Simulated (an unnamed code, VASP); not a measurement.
# Cross-check of B26P27 (V_B) between VASP and the unnamed code

Wanted: the spread between two codes on one cell, functional and k mesh. Of the first pair: The structure shown is the start of the unnamed-code relaxation below; VASP solves that cell, so the two are compared at the walk's first step.

Main program and level: unnamed code; plane waves, with VASP 6.6.1 beside it; r2SCAN.

## Step 1: The structure

The cell holds 53 atoms: 26 B and 27 P. Cell: a = 9.479 Å, b = 9.479 Å, c = 9.479 Å, α = 60.0°, β = 60.0°, γ = 60.0°. It derives from BP (BP (F-43m)). Nearest the centre at fractional (0.667, 0.333, 0.667): P38 at 1.92 Å, P37 at 1.92 Å, P46 at 1.94 Å, P40 at 1.97 Å, B6 at 3.11 Å, B3 at 3.12 Å, B5 at 3.14 Å, B21 at 3.14 Å. The cell carries charge −2.

As a file:

```xyz
53
Lattice="0.0000 6.7025 6.7025 6.7025 0.0000 6.7025 6.7025 6.7025 0.0000" Properties=species:S:1:pos:R:3 pbc="T T T"
B     6.7170    0.0448    6.7194
B     8.9274    8.9437   13.3563
B     4.4788   11.1252    6.6848
B     2.2408    6.6897    8.8888
B     4.4900    8.8923    8.9285
B     6.6961   11.1317    8.9061
B    11.1265    6.7253    4.4721
B     6.7088    2.2809    4.4848
B     8.9567   11.1257   11.1629
B     6.7412    2.2610    8.9199
B     8.8948    4.4717    8.9095
B    11.1940    6.7005    8.8924
B     2.2451    2.2498    4.4221
B     4.4596    4.5073    4.4984
B     6.7515    6.7035    4.4587
B     4.4636    2.2224    6.6541
B     6.6602    4.4470    6.6866
B     8.9157    6.6576    6.6954
B     6.7197    4.4648   11.1240
B     8.9583    6.7472   11.1653
B     4.4802    8.8898    4.4810
B     2.2081    4.5105    6.7088
B     4.4614    6.6784    6.7457
B     4.4959    4.5100    8.9389
B     6.6904    6.6660    8.9686
B     8.9865    8.9392    8.9337
P     3.3464    3.3841    3.3139
P     5.6275    5.6110    3.3425
P     7.7823    7.8190    3.3845
P     5.5462    3.3821    5.5816
P     7.7870    5.5475    5.5867
P    10.0457    7.8409    5.5409
P     7.8160    3.3996    7.8318
P    10.0312    5.5454    7.7997
P    12.3073    7.8650    7.8272
P     3.3226    5.6128    5.6159
P     5.6322    7.8120    5.5696
P     7.8457   10.0406    5.6260
P     5.5456    5.6012    7.8453
P     7.8316    7.7716    7.8271
P    10.0618   10.0879    7.8552
P     7.8281    5.6295   10.0316
P    10.0821    7.8549   10.0325
P    12.3233   10.0477   10.0885
P     3.3166    7.7835    7.8195
P     5.6210   10.0774    7.8455
P     7.7893   12.3269    7.8117
P     5.5638    7.7784   10.0721
P     7.8562   10.0203   10.0599
P    10.0621   12.3198   10.0913
P     7.8184    7.8644   12.2657
P    10.0401   10.0438   12.2408
P    12.2704   12.2974   12.3338
```

## Step 2: unnamed code: relaxation, r2SCAN

The unnamed code runs on its PAW soft_1 files.

The two programs are compared at the cell with which this relaxation starts, whose forces are those of its first step.

Input file input.yaml:

```yaml
crystal:
  lattice:
    - [0.0, 2.23416263, 2.23416263]
    - [2.23416263, 0.0, 2.23416263]
    - [2.23416263, 2.23416263, 0.0]
  atoms:
    - { symbol: B, position: [0.0, 0.0, 0.0] }
    - { symbol: P, position: [0.75, 0.75, 0.75] }
  supercell: [3, 3, 3]
  defects: [{ vacancy: 46 }]
total_charge: -2
basis:
  ecutwfc: 500
  xc_grid: 2
hamiltonian:
  xc: r2scan
  pseudopotentials: { kind: paw, paw: { folder: soft_1 } }
kpoints:
  mp_grid: { grid: [2, 2, 2], shift: [0.5, 0.5, 0.5] }
magnetization:
  spin_polarized: true
  initial_magnetization: 3
  spin_locking: { lock_magnetization: hard }
scf:
  occupations: { method: fixed }
  max_iter: 80
output:
  forces: true
  charged_corrections: { epsilon: 9.31, static_epsilon: 9.42 }
relax:
  f_tol: 0.02
  max_steps: 80
  random_displacement: { amplitude: 0.05, seed: 8803 }
checkpoint:
  write: "../qm2_M3.relax.run"
  compress: false
  write_wavefunctions: true
  write_every: 100000
```

On the command line:

```bash
$ dft run input.yaml --threads 8 --pin off --max-ram 15073MiB --backend cpu --events-out ev --progress --plain --runs-dir out
```

Numbers of over 12 decimals in the logs are rounded to 6 here.

The program printed:

```text
Warning: This run holds its total moment fixed (magnetization.spin_locking.lock_magnetization: hard) and mixes its density by anderson or broyden (scf.mixing.algorithm, typed or taken by auto). Slabs with a fixed moment have converged under broyden above another state at the same moment, at the default mixing steps and at smaller ones, and under scf.lower_state_search: standard, light or off a state that such a mixer [...]
Engine: dft, x86_64-unknown-linux-gnu
Pseudopotentials: kind: paw
Pseudopotential: B, paw, valence charge 3, recommended cutoff 500 eV (meta_gga), soft_1/B.paw
Pseudopotential: P, paw, valence charge 5, recommended cutoff 500 eV (meta_gga), soft_1/P.paw
Functional definition: r2SCAN
  parameter k0 = 0.174
  parameter k1 = 0.065
  parameter a1 = 4.9479
  exchange = r2scan_x(k0 = k0, k1 = k1, a1 = a1)
  correlation = r2scan_c
Crystal: 53 atoms, lattice volume = 602.196 Å³
Basis set: ecut = 500 eV, 15353 PW (Γ), exchange–correlation on 144×144×144 points (8 copies of the dense FFT grid, shifted against one another)
Bands: 162, of which v1, the nominal top of the filled ones, is band 108 counted from 1 (107 counted from 0)
Symmetry: 1 space group operations
k-points: 4 of 8 (time reversal used)
Non-local potential: B, projectors of the file, l = 0: 2, l = 1: 2, l = 2: 1
Non-local potential: P, projectors of the file, l = 0: 2, l = 1: 2, l = 2: 1
PAW form: soft (Blöchl's): semilocal exchange-correlation on the pseudo side does not see the compensation charge
PAW frozen core: B, regenerated for the run's functional (the file was generated under x = pbe(κ = 0.804, μ = 0.219515), c = pbe(β = 0.066725))
PAW frozen core: P, regenerated for the run's functional (the file was generated under x = pbe(κ = 0.804, μ = 0.219515), c = pbe(β = 0.066725))
PAW one-centre angular grid: B, 302 points (default); XC on 223 of its mesh's 2233 points in the sphere
PAW one-centre angular grid: P, 302 points (default); XC on 160 Gauss nodes
Initial density: superposition of atomic densities (chi_scale 0.1, normalization cell)
Starting moments: Σ|m| = 3 μB on 53 of 53 sites
Initial wavefunctions: pseudopotential atomic-orbital guess
Functional: x = r2scan, c = r2scan; τ floored in thin density (d = 2e-4 eV/Å³)
SCF iter   1: F=—  HF=-24576.645642 eV  |F-HF|=—  |Δ(HF+E_count)|=         —  Δρ=4.50e-2 (↑4.41e-2 ↓4.50e-2)  dr2=5.10e1  dr2_τ=1.60e0  dr2_m=1.13e-1  M=3.000 μB ∫|m|=3.000 μB  β_m=1.20  ethr=3.10e-3  ⟨swp⟩=6.5  Hψ=4650  notcnv=0  defer=392
preconditioner: auto → Resta (q_TF=auto, 2.298 Å⁻¹)  ε∞=4.5  [insulator: Δε(μ)=0.034 eV  Ē_g=11.919 eV  n_scr=136 (ndim 8)  ℏωp=22.2 eV  f_vac=0.000  ε∞_Penn≈4.5]
spin=Collinear: Resta preconditioning applied to the charge; magnetization (m = ρ↑ − ρ↓) channel mixes plain (no charge-response kernel on spin).
SCF iter   2: F=—  HF=-24570.301893 eV  |F-HF|=—  |Δ(HF+E_count)|=    6.34e0  Δρ=3.06e-2 (↑3.05e-2 ↓3.06e-2)  dr2=2.29e1  dr2_τ=4.98e-2  dr2_m=1.69e-3  M=3.000 μB ∫|m|=3.004 μB  β_m=1.20  ethr=3.10e-3  ⟨swp⟩=2.0  Hψ=2140  notcnv=0  defer=407  κ⁻¹=1.0e0(r=1)
SCF iter   3: F=—  HF=-24566.590305 eV  |F-HF|=—  |Δ(HF+E_count)|=    3.71e0  Δρ=1.07e-2 (↑1.06e-2 ↓1.07e-2)  dr2=2.48e0  dr2_τ=1.08e-2  dr2_m=1.90e-3  M=3.000 μB ∫|m|=3.026 μB  β_m=1.20  ethr=3.10e-3  ⟨swp⟩=2.4  Hψ=1829  notcnv=0  defer=411  κ⁻¹=6.9e-2(r=2)
SCF iter   4: F=—  HF=-24566.495364 eV  |F-HF|=—  |Δ(HF+E_count)|=   9.49e-2  Δρ=5.28e-3 (↑5.25e-3 ↓5.28e-3)  dr2=6.77e-1  dr2_τ=2.23e-3  dr2_m=2.19e-4  M=3.000 μB ∫|m|=3.016 μB  β_m=1.20  ethr=1.16e-3  ⟨swp⟩=3.0  Hψ=2011  notcnv=0  defer=418  κ⁻¹=6.2e-3(r=3)
SCF iter   5: F=—  HF=-24566.465285 eV  |F-HF|=—  |Δ(HF+E_count)|=   3.01e-2  Δρ=9.91e-4 (↑9.33e-4 ↓9.91e-4)  dr2=1.37e-2  dr2_τ=3.94e-4  dr2_m=5.60e-4  M=3.000 μB ∫|m|=3.008 μB  β_m=1.20  ethr=3.15e-4  ⟨swp⟩=3.0  Hψ=1843  notcnv=0  defer=419  κ⁻¹=2.3e-4(r=4)
SCF iter   6: F=—  HF=-24566.470909 eV  |F-HF|=—  |Δ(HF+E_count)|=   5.62e-3  Δρ=6.90e-4 (↑6.90e-4 ↓6.89e-4)  dr2=6.17e-3  dr2_τ=1.85e-4  dr2_m=1.31e-5  M=3.000 μB ∫|m|=3.012 μB  β_m=1.20  ethr=6.38e-6  ⟨swp⟩=3.1  Hψ=1656  notcnv=0  defer=420  κ⁻¹=9.7e-5(r=5)
SCF iter   7: F=—  HF=-24566.473465 eV  |F-HF|=—  |Δ(HF+E_count)|=   2.56e-3  Δρ=2.74e-4 (↑2.74e-4 ↓2.74e-4)  dr2=7.97e-4  dr2_τ=2.30e-5  dr2_m=2.59e-5  M=3.000 μB ∫|m|=3.013 μB  β_m=1.20  ethr=2.87e-6  ⟨swp⟩=3.0  Hψ=2247  notcnv=0  defer=420  κ⁻¹=2.2e-5(r=6)
[...]
k-point 2 ↑: bands = [... 104 lower, 8.7595, 9.0121, 9.7805, 9.9605, 11.3272, 12.2585, 12.3501, 12.3516, ... 50 higher]
  k-point 3 ↓: bands = [... 104 lower, 8.8589, 9.5334, 10.3891, 10.5765, 11.4324, 12.3166, 12.4210, 12.4264, ... 50 higher]
--- Relaxed structure (10 steps of the walk, 10 accepted, 0 SCFs on fresh bases) ---
  F+E_penalty+E_count = -24567.74341326 eV   max|allowed force component| = 1.352e-3 eV/Å
  atoms:
    - { symbol: B, position: [-0.000342296, 5.4128314294702725e-5, 0.00061726] }
    - { symbol: P, position: [0.250030, 0.249537, 0.250379] }
    - { symbol: B, position: [-9.388642464454625e-5, -0.000254957, 0.334261] }
    - { symbol: P, position: [0.249377, 0.250090, 0.584110] }
    - { symbol: B, position: [-0.00116458, 0.00189609, 0.666811] }
    - { symbol: P, position: [0.250384, 0.249867, 0.916754] }
    - { symbol: B, position: [0.000151881, 0.332687, 0.000714542] }
    - { symbol: P, position: [0.250043, 0.582658, 0.250698] }
    - { symbol: B, position: [-0.000894028, 0.332542, 0.335880] }
    - { symbol: P, position: [0.250289, 0.582420, 0.584196] }
    - { symbol: B, position: [-0.000775727, 0.332575, 0.666708] }
    - { symbol: P, position: [0.250283, 0.582532, 0.916941] }
    - { symbol: B, position: [0.000294673, 0.666559, 0.000577995] }
    - { symbol: P, position: [0.249769, 0.916168, 0.250797] }
    - { symbol: B, position: [-4.92454689708377e-5, 0.666177, 0.334206] }
    - { symbol: P, position: [0.249622, 0.916123, 0.584135] }
    - { symbol: B, position: [9.6014138373679e-5, 0.666566, 0.666892] }
    - { symbol: P, position: [0.250036, 0.916138, 0.917102] }
    - { symbol: B, position: [0.333432, -0.000122181, 0.000526299] }
    - { symbol: P, position: [0.583656, 0.249663, 0.250203] }
    - { symbol: B, position: [0.333454, -0.000234673, 0.333992] }
    - { symbol: P, position: [0.584304, 0.250683, 0.585201] }
    - { symbol: B, position: [0.333490, -0.000200187, 0.667128] }
    - { symbol: P, position: [0.585529, 0.251614, 0.911210] }
    - { symbol: B, position: [0.335596, 0.332336, -0.000387109] }
    - { symbol: P, position: [0.583670, 0.582473, 0.250886] }
    - { symbol: B, position: [0.333388, 0.332862, 0.334199] }
    - { symbol: P, position: [0.585642, 0.576834, 0.585990] }
    - { symbol: B, position: [0.335194, 0.332267, 0.666812] }
    - { symbol: P, position: [0.583555, 0.582642, 0.916819] }
    - { symbol: B, position: [0.333765, 0.666123, 0.000442988] }
    - { symbol: P, position: [0.583134, 0.916199, 0.250624] }
    - { symbol: B, position: [0.333506, 0.666238, 0.334157] }
    - { symbol: P, position: [0.583395, 0.915736, 0.584438] }
    - { symbol: B, position: [0.335332, 0.665262, 0.666909] }
    - { symbol: P, position: [0.583560, 0.916614, 0.916718] }
    - { symbol: B, position: [0.666114, 0.00164445, -0.000239639] }
    - { symbol: P, position: [0.916084, 0.250009, 0.250824] }
    - { symbol: B, position: [0.666543, -0.000225691, 0.334146] }
    - { symbol: P, position: [0.910493, 0.252099, 0.585918] }
    - { symbol: B, position: [0.666063, 0.0015085, 0.666720] }
    - { symbol: P, position: [0.916137, 0.249880, 0.916989] }
    - { symbol: B, position: [0.666249, 0.332406, -0.000171328] }
    - { symbol: P, position: [0.916129, 0.582631, 0.250936] }
    - { symbol: B, position: [0.666049, 0.332524, 0.335769] }
    - { symbol: P, position: [0.916266, 0.582454, 0.584224] }
    - { symbol: P, position: [0.916439, 0.582818, 0.917376] }
    - { symbol: B, position: [0.666380, 0.666341, 0.000828845] }
    - { symbol: P, position: [0.916295, 0.916596, 0.250537] }
    - { symbol: B, position: [0.666065, 0.665372, 0.336127] }
    - { symbol: P, position: [0.916144, 0.916683, 0.584200] }
    - { symbol: B, position: [0.666076, 0.665540, 0.666875] }
    - { symbol: P, position: [0.916404, 0.916615, 0.916729] }
```

Elapsed: 3.9 min, on 8 threads of Intel Xeon Platinum 8375C at 2.90GHz (Ice Lake), shared host; peak memory 5.3 GiB.

In the SCF lines HF is the Harris–Foulkes energy and dr2 the Hartree energy of the density residual, in eV; the loop may stop once dr2 is under the threshold and the program's other checks hold. Hψ counts applications of the Hamiltonian.

## Step 3: VASP: single point, r2SCAN, start cell, pair 1

The same cell, functional and mesh now go to VASP, with its own data sets.

Lines of VASP's logs that name or quote its potential files are left out.

Input file INCAR:

```
SYSTEM = B26P27
PREC = Accurate
ENCUT = 460
EDIFF = 1E-06
NELM = 200
ISMEAR = 0
SIGMA = 0.01
LREAL = Auto
ALGO = Normal
METAGGA = R2SCAN
LASPH = .TRUE.
NELECT = 215
NBANDS = 144
ISPIN = 2
MAGMOM = 0.01 0.01 0.02 0.01 0.03 0.02 0.01 0.01 0.01 0.01 0 0.01 0.03 0 0.02 0.01 0.01 0.03 0.03 0 0.02 0.02 0.02 0.01 0.02 0.02 0.03 0.03 0.01 0.01 0.01 0.01 0.01 0.03 0.01 0.03 0.12 0.13 0.01 0.13 0.01 0.03 0.03 0.01 0.01 0.13 0.01 0.01 0.01 0.01 0.01 0.01 0.01
LORBIT = 11
LWAVE = .FALSE.
LCHARG = .FALSE.
ISIF = 2
ISYM = 0
NUPDOWN = 3
GGA_COMPAT = .FALSE.
LMIXTAU = .TRUE.
```

Input file POSCAR:

```
B26P27
1.0
    0.0000000000      6.7024878823      6.7024878823
    6.7024878823      0.0000000000      6.7024878823
    6.7024878823      6.7024878823      0.0000000000
B P
26 27
Direct
    0.0035146651      0.9990043995      0.0031638998
    0.9975877614      0.9951565746      0.3368025485
    0.9944981624      0.0028665475      0.6653680064
    0.9949792524      0.3312106697      0.0031119042
    0.9944671291      0.3376437287      0.3322546850
    0.9952804092      0.3334997451      0.6655533107
    0.0052888570      0.6619393541      0.9981107761
    0.0042449909      0.6648801278      0.3360674483
    0.9945470248      0.6709388482      0.6653906099
    0.3311961974      0.9996320023      0.0061418239
    0.3346775167      0.9945982745      0.3324956403
    0.3281515071      0.9985817953      0.6715489202
    0.3302375236      0.3295328599      0.0054284320
    0.3391363088      0.3320141773      0.3333480104
    0.3290264807      0.3362006824      0.6711176624
    0.3291976112      0.6635873243      0.0023758342
    0.3337129495      0.6639119799      0.3297723232
    0.3310258129      0.6679241468      0.6622828087
    0.6616285740      0.9980518428      0.0045100417
    0.6679804691      0.9978630323      0.3386955769
    0.6632307403      0.0053284692      0.6631069057
    0.6722337405      0.3287142832      0.0007242833
    0.6686114289      0.3378388801      0.3277881346
    0.6678877424      0.6657752432      0.0049980695
    0.6672379836      0.6708684266      0.3273219644
    0.6629183936      0.6699751762      0.6707953194
    0.2500248459      0.2443979801      0.2548760296
    0.2481167485      0.2505812065      0.5890300094
    0.2552239601      0.2497431595      0.9113583802
    0.2549379469      0.5778258115      0.2496634876
    0.2496963858      0.5838247034      0.5779812016
    0.2488693794      0.5778239466      0.9209799568
    0.2547826315      0.9137028828      0.2524326086
    0.2472179777      0.9164887140      0.5801497247
    0.2525134741      0.9152925910      0.9209340783
    0.5897874893      0.2480937719      0.2476269303
    0.5780981731      0.2528823669      0.5874396298
    0.5834315658      0.2559545097      0.9146065025
    0.5894071081      0.5811039227      0.2462888451
    0.5794186529      0.5883671212      0.5800942230
    0.5879316112      0.5840503659      0.9171607033
    0.5843374235      0.9123671101      0.2555672655
    0.5822659539      0.9145646524      0.5896651466
    0.5828411134      0.9223513132      0.9162626786
    0.9165564501      0.2501000419      0.2447311400
    0.9177047550      0.2528250748      0.5858250054
    0.9212487375      0.2442447534      0.9179029650
    0.9165738317      0.5861639840      0.2439470281
    0.9118996718      0.5890238922      0.5831134004
    0.9212251642      0.5843750215      0.9168752869
    0.9184376918      0.9115824761      0.2549104944
    0.9134367876      0.9128747575      0.5850852801
    0.9221014060      0.9180769302      0.9126532725
```

Input file KPOINTS:

```
Points of the shifted mesh
8
Reciprocal
 0.2500000000  0.2500000000  0.2500000000 1
 0.2500000000  0.2500000000  0.7500000000 1
 0.2500000000  0.7500000000  0.2500000000 1
 0.2500000000  0.7500000000  0.7500000000 1
 0.7500000000  0.2500000000  0.2500000000 1
 0.7500000000  0.2500000000  0.7500000000 1
 0.7500000000  0.7500000000  0.2500000000 1
 0.7500000000  0.7500000000  0.7500000000 1
```

The projector-augmented-wave data sets are B and P (PBE family, release 64).

On the command line:

```bash
$ export OMP_NUM_THREADS=4
$ mpirun -np 1 vasp_std
```

The program printed:

```text
[banner, memory and clock lines left out]
running    1 mpi-ranks, on    1 nodes
[...]
Offloading initialized ...    1 GPUs detected
[...]
|                                                                             |
|               ----> ADVICE to this user running VASP <----                  |
|                                                                             |
|     You enforced a specific xc type in the INCAR file but a different       |
|     [... a line on the potential file left out ...]
|     I HOPE YOU KNOW WHAT YOU ARE DOING!                                     |
|                                                                             |

 LDA part: xc-table for (None), standard interpolation
 POSCAR, INCAR and KPOINTS ok, starting setup
[...]
entering main loop
       N       E                     dE             d eps       ncg     rms          rms(c)
DAV:   1     0.566549209033E+03    0.56655E+03   -0.91951E+04  4608   0.125E+03
DAV:   2    -0.422557363504E+03   -0.98911E+03   -0.93622E+03  5568   0.227E+02
DAV:   3    -0.487520042248E+03   -0.64963E+02   -0.63853E+02  5704   0.547E+01
DAV:   4    -0.489004511173E+03   -0.14845E+01   -0.14711E+01  5728   0.866E+00
DAV:   5    -0.489044152258E+03   -0.39641E-01   -0.39517E-01  5704   0.126E+00BRMIX: very serious problems
 the old and the new charge density differ
 old charge density:   213.00000 new  215.00000
    0.437E+01
DAV:   6    -0.437698777908E+03    0.51345E+02   -0.29748E+01  5112   0.122E+01    0.266E+01
DAV:   7    -0.436329744454E+03    0.13690E+01   -0.98094E+00  5640   0.631E+00    0.569E+00
DAV:   8    -0.436254611082E+03    0.75133E-01   -0.60389E-01  5504   0.197E+00    0.256E+00
DAV:   9    -0.436253109663E+03    0.15014E-02   -0.53040E-02  5752   0.528E-01    0.115E+00
[...]
DAV:  14    -0.436258410102E+03   -0.22966E-05   -0.83872E-06  5528   0.775E-03    0.168E-02
DAV:  15    -0.436258412988E+03   -0.28864E-05   -0.12038E-06  3280   0.290E-03    0.557E-03
DAV:  16    -0.436258412825E+03    0.16302E-06   -0.57849E-07  3016   0.217E-03
   1 F= -.43625841E+03 E0= -.43625840E+03  d E =-.181151E-04  mag=     3.0000
```

Hardware: 1 × NVIDIA H100 80GB HBM3 (shared with other runs) with 1 MPI rank × 4 threads of AMD EPYC 7R13 (Zen 3), shared host.

Parts of OUTCAR (step 3):

```text
  FREE ENERGIE OF THE ION-ELECTRON SYSTEM (eV)
  ---------------------------------------------------
  free  energy   TOTEN  =      -436.2584128251 eV

  energy  without entropy=     -436.2583947100  energy(sigma->0) =     -436.25840377

 magnetization (x)
# of ion       s       p       d       tot
------------------------------------------
    1        0.004   0.001   0.000   0.005
    2        0.006   0.002   0.000   0.007
    3        0.004   0.017   0.000   0.021
    4        0.006   0.004   0.000   0.009
    5        0.006   0.020   0.000   0.026
    6        0.004   0.012   0.000   0.017
    7        0.003   0.003   0.000   0.006
    8        0.007   0.001   0.000   0.007
    9        0.006   0.003   0.000   0.009
   10        0.005   0.001   0.000   0.006
   11        0.002  -0.000   0.000   0.002
   12        0.005  -0.000   0.000   0.005
   13        0.005   0.021   0.000   0.027
[...]
--------------------------------------------------
tot          0.296   1.139   0.000   1.435

[... 1 further part left out ...]
```

The run ends at a pressure of 14.04 GPa, with forces up to 2.1 eV/Å.

## Step 4: Comparison

Known differences besides the potentials themselves: VASP starts from the moments at which the unnamed code ended; VASP keeps PBE cores, the unnamed code makes them for the functional; fixed occupations in the unnamed code, narrow Gaussian smearing in VASP; the cutoff is 500 eV in the unnamed code and 460 eV in VASP (PREC = Accurate, projectors in real space). Total energies have different zeros and are not compared.

Forces on 9 of the 53 atoms, those with the largest forces and the largest differences (eV/Å; atoms numbered as in POSCAR):

| atom | unnamed code x, y, z | VASP x, y, z |
| --- | --- | --- |
| B4 | -0.693, 0.149, 1.636 | -0.691, 0.151, 1.630 |
| B6 | 0.797, 1.009, 1.056 | 0.791, 1.006, 1.047 |
| B19 | 0.450, 0.478, 1.730 | 0.447, 0.471, 1.734 |
| P29 | 1.467, 0.314, -1.436 | 1.462, 0.312, -1.433 |
| P33 | -0.184, -1.173, -1.258 | -0.187, -1.172, -1.250 |
| P37 | -0.524, -0.267, 0.945 | -0.553, -0.293, 0.911 |
| P38 | -0.709, 0.085, -0.693 | -0.673, 0.119, -0.711 |
| P46 | -0.906, -1.479, -0.973 | -0.922, -1.450, -0.947 |
| P50 | -0.566, -0.848, -1.163 | -0.558, -0.846, -1.161 |

The forces differ by 8.4 meV/Å r.m.s., which is 1.3 % of the r.m.s. force of 0.663 eV/Å (both taken over all components). Moments aren't recorded for both runs of this pair, so they may hold unlike magnetic states. The cell carries a charge of -2 e against a uniform background, so its pressure also hangs on how the neutralising background is counted, and in a defect's cell a gap may be the spacing between its levels.

## Step 5: unnamed code: relaxation, r2SCAN

This run makes the geometry at which the two programs are then compared.

The structure compared here is the end of the unnamed-code relaxation.

This is the run of step 2 again, met here at its other cell.

[end of part 1 of 2]

[Lines on the potential files, build, host, timing and source positions are cut from VASP's logs without a mark.]

[Logs are printed without paths, hosts, clocks, repeated set-up lines and the standing remarks that a program may print on its own settings, such as how far it seeks lower states.]

[Hosts, paths, dates, database ids (printed as entryN), source tags and the programs' standing remarks are cut or masked in the printed files.]

[VASP runs that did not converge can be left out without a line of their own.]
